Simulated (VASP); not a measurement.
# BeSnP2 (I-42d) in VASP: single point with PBEsol

Aim: the single point of BeSnP2 with PBEsol.

Everything below comes from runs of VASP 6.6.1. Logs are shortened: lines on timing, memory, paths and dates and some standing lists are left out, and cuts for length are marked.

## 1. The cell of the first run

The structure is tetragonal, space group I-42d (No. 122). Conventional cell: a = 5.442 Å, b = 5.442 Å, c = 10.878 Å, α = 90.00°, β = 90.00°, γ = 90.00°. Be (site symmetry -4) has 4 P at 2.20 Å within 2.9 Å. Within 3.3 Å of Sn (site symmetry -4) lie 4 P at 2.54 Å. Within 2.9 Å of P (site symmetry 2) lie 2 Be at 2.20 Å and 2 Sn at 2.54 Å.

## 2. Single point, PBEsol

File INCAR:

```
SYSTEM = BeSnP2
ALGO = Normal
EDIFF = 1E-6
ENCUT = 600
GGA = PS
GGA_COMPAT = .False.
ISIF = 2
ISMEAR = 0
LASPH = .True.
LCHARG = .False.
LREAL = .False.
LWAVE = .False.
NBANDS = 36
NELM = 120
PREC = Accurate
SIGMA = 0.1
```

File KPOINTS:

```
k-points
0
Gamma
  6 6 6
  0 0 0
```

File POSCAR:

```
BeSnP2
1.0
   -2.7211670000      2.7211670000      5.4387880000
    2.7211670000     -2.7211670000      5.4387880000
    2.7211670000      2.7211670000     -5.4387880000
Be Sn P
2 2 4
Direct
    0.2500000000      0.7500000000      0.5000000000
    0.5000000000      0.5000000000      0.0000000000
    0.7500000000      0.2500000000      0.5000000000
    0.0000000000      0.0000000000      0.0000000000
    0.5707570000      0.6250000000      0.4457570000
    0.8750000000      0.4292430000      0.0542430000
    0.3750000000      0.8207570000      0.9457570000
    0.1792430000      0.1250000000      0.5542430000
```

Potentials or basis: VASP PAW PBE potentials, release 64 (Be, Sn_d, P).

Launch:

```console
> cat potpaw_PBE.64/Be/POTCAR potpaw_PBE.64/Sn_d/POTCAR potpaw_PBE.64/P/POTCAR > POTCAR
> mpirun -np 1 vasp_std > vasp.out
```

OUTCAR:

```text
SYSTEM = BeSnP2
   EDIFF = 1E-6
   ENCUT = 600
   GGA = PS
   ISIF = 2
   ISMEAR = 0
   LASPH = .True.
   LREAL = .False.
   NELM = 120
   PREC = Accurate

 ion  position               nearest neighbor table
   1  0.250  0.750  0.500-   5 2.20   6 2.20   7 2.20   8 2.20
   2  0.500  0.500  0.000-   7 2.20   6 2.20   5 2.20   8 2.20
   3  0.750  0.250  0.500-   6 2.54   5 2.54   8 2.54   7 2.54
   4  0.000  0.000  0.000-   8 2.54   6 2.54   7 2.54   5 2.54
   5  0.571  0.625  0.446-   1 2.20   2 2.20   4 2.54   3 2.54
   6  0.875  0.429  0.054-   1 2.20   2 2.20   4 2.54   3 2.54
   7  0.375  0.821  0.946-   2 2.20   1 2.20   3 2.54   4 2.54
   8  0.179  0.125  0.554-   1 2.20   2 2.20   3 2.54   4 2.54

  LATTYP: Found a body centered tetragonal cell.
 ALAT       =     5.4423340000
 C/A-ratio  =     1.9986968826

  Lattice vectors:

 A1 = (  -2.7211670000,   2.7211670000,   5.4387880000)
 A2 = (   2.7211670000,  -2.7211670000,   5.4387880000)
 A3 = (   2.7211670000,   2.7211670000,  -5.4387880000)

Analysis of symmetry for initial positions (statically):
=====================================================================
 Subroutine PRICEL returns:
 Original cell was already a primitive cell.

 Routine SETGRP: Setting up the symmetry group for a
 body centered tetragonal supercell.

 Subroutine GETGRP returns: Found  8 space group operations
 (whereof  4 operations were pure point group operations)
 out of a pool of 16 trial point group operations.

The static configuration has the point symmetry S_4 .
 The point group associated with its full space group is D_2d.

Analysis of symmetry for dynamics (positions and initial velocities):
=====================================================================
 Subroutine PRICEL returns:
 Original cell was already a primitive cell.

 Routine SETGRP: Setting up the symmetry group for a
 body centered tetragonal supercell.

 Subroutine GETGRP returns: Found  8 space group operations
 (whereof  4 operations were pure point group operations)
 out of a pool of 16 trial point group operations.

The dynamic configuration has the point symmetry S_4 .
 The point group associated with its full space group is D_2d.

 Subroutine INISYM returns: Found  8 space group operations
 (whereof  4 operations are pure point group operations),
 and found     1 'primitive' translations

----------------------------------------------------------------------------------------

                                     Primitive cell

  volume of cell :     161.0915

  direct lattice vectors                    reciprocal lattice vectors
    -2.721167000  2.721167000  5.438788000     0.000000000  0.183744695  0.091932247
     2.721167000 -2.721167000  5.438788000     0.183744695  0.000000000  0.091932247
     2.721167000  2.721167000 -5.438788000     0.183744695  0.183744695  0.000000000

  length of vectors
     6.662575673  6.662575673  6.662575673     0.205459609  0.205459609  0.259854239

  position of ions in fractional coordinates (direct lattice)
     0.250000000  0.750000000  0.500000000
     0.500000000  0.500000000  0.000000000
     0.750000000  0.250000000  0.500000000
     0.000000000  0.000000000  0.000000000
     0.570757000  0.625000000  0.445757000
     0.875000000  0.429243000  0.054243000
     0.375000000  0.820757000  0.945757000
     0.179243000  0.125000000  0.554243000

  ion indices of the primitive-cell ions
   primitive index   ion index
                 1           1
                 2           2
                 3           3
                 4           4
                 5           5
                 6           6
                 7           7
                 8           8

----------------------------------------------------------------------------------------

 KPOINTS: k-points

Automatic generation of k-mesh.
 Grid dimensions read from file:
 generate k-points for:    6    6    6

 Generating k-lattice:

  Cartesian coordinates                     Fractional coordinates (reciprocal lattice)
     0.000000000  0.030624116  0.015322041     0.166666667  0.000000000  0.000000000
     0.030624116  0.000000000  0.015322041     0.000000000  0.166666667  0.000000000
     0.030624116  0.030624116  0.000000000     0.000000000  0.000000000  0.166666667

  Length of vectors
     0.034243268  0.034243268  0.043309040

  Shift w.r.t. Gamma in fractional coordinates (k-lattice)
     0.000000000  0.000000000  0.000000000

 Subroutine IBZKPT returns following result:
 ===========================================

 Found     30 irreducible k-points:

 Following reciprocal coordinates:
            Coordinates               Weight
  0.000000  0.000000  0.000000      1.000000
  0.166667 -0.000000  0.000000      8.000000
  0.333333 -0.000000  0.000000      8.000000
  0.500000 -0.000000  0.000000      4.000000
  0.166667  0.166667  0.000000      8.000000
  0.333333  0.166667  0.000000     16.000000
[... 16 lines left out ...]
 -0.333333 -0.333333  0.166667      8.000000
 -0.166667 -0.333333  0.166667      8.000000
 [... further k-points ...]
   k-points           NKPTS =     30   k-points in BZ     NKDIM =     30   number of bands    NBANDS=     36
   number of dos      NEDOS =    301   number of ions     NIONS =      8
   total plane-waves  NPLWV = 157464
   dimension x,y,z NGX =    54 NGY =   54 NGZ =   54
   dimension x,y,z NGXF=   108 NGYF=  108 NGZF=  108
   ions per type =               2   2   4
   NGX,Y,Z   is equivalent  to a cutoff of  13.47, 13.47, 13.47 a.u.
   NGXF,Y,Z  is equivalent  to a cutoff of  26.95, 26.95, 26.95 a.u.
 SYSTEM =  BeSnP2
   PREC   = accura    normal or accurate (medium, high low for compatibility)
   ISTART =      0    job   : 0-new  1-cont  2-samecut
   ICHARG =      2    charge: 1-file 2-atom 10-const
   ISPIN  =      1    spin polarized calculation?
   LNONCOLLINEAR =      F non collinear calculations
   LSORBIT =      F    spin-orbit coupling
   LASPH  =      T    aspherical Exc in radial PAW
   ENCUT  =  600.0 eV  44.10 Ry    6.64 a.u.  13.31 13.31 13.31*2*pi/ulx,y,z
   NELM   =    120;   NELMIN=  2; NELMDL= -5     # of ELM steps
   EDIFF  = 0.1E-05   stopping-criterion for ELM
   LREAL  =      F    real-space projection
   EDIFFG = 0.1E-04   stopping-criterion for IOM
   NSW    =      0    number of steps for IOM
   IBRION =     -1    ionic relax: 0-MD 1-quasi-New 2-CG
   NFREE  =      0    steps in history (QN), initial steepest desc. (CG)
   ISIF   =      2    stress and relaxation
   ISYM   =      2    0-nonsym 1-usesym 2-fastsym
   POTIM  = 0.5000    time-step for ionic-motion
   TEBEG  =    0.0;   TEEND  =   0.0 temperature during run
   PSTRESS=    0.0 pullay stress
   NELECT =      52.0000    total number of electrons
   NUPDOWN=      -1.0000    fix difference up-down
   EMIN   =  10.00;   EMAX   =-10.00  energy-range for DOS
   EFERMI =   0.00;   METHOD = LEGACY
   ISMEAR =     0;   SIGMA  =   0.10  broadening in eV -4-tet -1-fermi 0-gaus
   EFERMI_NEDOS =   21; number of points for ismear=-14 and -15
   IALGO  =     38    algorithm
   IMIX   =      4    mixing-type and parameters
     AMIX     =   0.40;   BMIX     =  1.00
     AMIX_MAG =   1.60;   BMIX_MAG =  1.00
  volume/ion in A,a.u.               =      20.14       135.89
  Fermi-wavevector in a.u.,A,eV,Ry     =   1.123014  2.122188 17.159125  1.261160
  Thomas-Fermi vector in A             =   2.259677
   LORBIT       =      0    0 simple, 1 ext, 2 COOP (PROOUT), +10 PAW based schemes
   GGA     = PS    functional components
   LHFCALC =     F    Hartree Fock is set to
   AEXX    =    0.0000 exact exchange contribution
   IVDW    =     0    specifies the selected vdW correction
   LEPSILON=     F    determine dielectric tensor
   LRPA    =     F    only Hartree local field effects (RPA)
 non-spin polarized calculation
 Gauss-broadening in eV      SIGMA  =   0.10
  energy-cutoff  :      600.00
  volume of cell :      161.09
 maximum number of plane-waves:      5421
 NGX is ok and might be reduce to    54
   NGX = 27   NGY = 27   NGZ = 27

 number of electron      52.0000005 magnetization

 Free energy of the ion-electron system (eV)
  ---------------------------------------------------
  ext. energy  EPLUGINS =         0.00000000
  ---------------------------------------------------
  free energy    TOTEN  =       -41.29385116 eV

  energy without entropy =      -41.29385116  energy(sigma->0) =      -41.29385116

 E-fermi :   5.8797     XC(G=0):  -9.7063

 val. band max:        5.4741002336   @ k =   0.0000   0.0000   0.0000
 cond. band min:       6.2921729282   @ k =  -0.3333  -0.3333   0.3333
 fundamental gap:      0.8180726946
 Fermi energy:         5.8797181007

 k-point     1 :       0.0000    0.0000    0.0000
  band No.  band energies     occupation
      1     -15.9280      2.00000
      2     -15.9280      2.00000
      3     -15.9216      2.00000
      4     -15.8967      2.00000
      5     -15.8906      2.00000
      6     -15.8906      2.00000
[... 28 lines left out ...]
     35      11.1005      0.00000
     36      11.1167      0.00000

 k-point     2 :       0.1667   -0.0000    0.0000
  band No.  band energies     occupation
      1     -15.9301      2.00000
      2     -15.9264      2.00000
      3     -15.9202      2.00000
      4     -15.8985      2.00000
      5     -15.8935      2.00000
      6     -15.8885      2.00000
[... 28 lines left out ...]
     35      10.6173      0.00000
     36      11.0001      0.00000
[... 817 lines left out ...]
     35      10.3820      0.00000
     36      10.9637      0.00000

 k-point    24 :      -0.1667   -0.3333    0.1667
  band No.  band energies     occupation
      1     -15.9333      2.00000
      2     -15.9309      2.00000
      3     -15.9179      2.00000
      4     -15.9006      2.00000
      5     -15.8890      2.00000
      6     -15.8850      2.00000
[... 28 lines left out ...]
     35      10.1132      0.00000
     36      10.7075      0.00000

 [... further k-points ...]

------------------------ aborting loop because EDIFF is reached ----------------------------------------

  FORCE on cell =-STRESS in cart. coord.  units (eV):
  Direction    XX          YY          ZZ          XY          YZ          ZX
  --------------------------------------------------------------------------------------
  -------------------------------------------------------------------------------------
  Total       -2.5675562     -2.5675562     -1.9267938      0.0000000     -0.0000000      0.0000000
  in kB      -25.5363034    -25.5363034    -19.1634330      0.0000000     -0.0000000      0.0000000
  external PRESSURE =     -23.4120133 kB  Pullay stress =       0.0000000 kB

 VOLUME and BASIS-vectors are now :
 -----------------------------------------------------------------------------
  energy-cutoff  :      600.00
  volume of cell :      161.09
      direct lattice vectors                 reciprocal lattice vectors
    -2.721167000  2.721167000  5.438788000     0.000000000  0.183744695  0.091932247
     2.721167000 -2.721167000  5.438788000     0.183744695  0.000000000  0.091932247
     2.721167000  2.721167000 -5.438788000     0.183744695  0.183744695  0.000000000

 POSITION                                       TOTAL-FORCE (eV/Angst)
 -----------------------------------------------------------------------------------
      2.72117     -0.00000      2.71939        -0.000000     -0.000000      0.000000
      0.00000      0.00000      5.43879        -0.000000     -0.000000      0.000000
     -0.00000      2.72117      2.71939        -0.000000     -0.000000      0.000000
      0.00000      0.00000      0.00000        -0.000000     -0.000000     -0.000000
      1.36058      1.06537      4.07909        -0.000000      0.080557      0.000000
     -1.06537      1.36058      6.79848        -0.080557      0.000000      0.000000
      3.78654      1.36058      1.35970         0.080557     -0.000000      0.000000
      1.36058      1.65579     -1.35970         0.000000     -0.080557      0.000000
 -----------------------------------------------------------------------------------
    total drift:                                0.000000      0.000000     -0.000000

  FREE ENERGIE OF THE ION-ELECTRON SYSTEM (eV)
  ---------------------------------------------------
  free  energy   TOTEN  =       -41.2938511634 eV

  energy  without entropy=      -41.2938511633  energy(sigma->0) =      -41.29385116
```

Run time: 9.6 min. Hardware: 1 thread of Intel Xeon 8259CL, shared host; peak memory 0.51 GiB.

Results:

```
Free energy            : -41.2939 eV
Pressure               : -2.3 GPa
Largest force          : 0.081 eV/Å
Band gap on the k mesh : 0.82 eV (least direct gap 1.00 eV)
```

Forces on the atoms (eV/Å):
```
Be   0.000  0.000  0.000
Be   0.000  0.000  0.000
Sn   0.000  0.000  0.000
Sn   0.000  0.000  0.000
P    0.000  0.081  0.000
P   -0.081  0.000  0.000
P    0.081  0.000  0.000
P    0.000 -0.081  0.000
```

Stress tensor (GPa, compression positive):
```
-2.55  0.00  0.00
 0.00 -2.55  0.00
 0.00  0.00 -1.92
```

Caveat: the PAW data sets were made with another functional, which shifts forces and pressure a little; spin-orbit coupling is left out, which moves the levels of the heavy elements. A k mesh can miss the band edges.
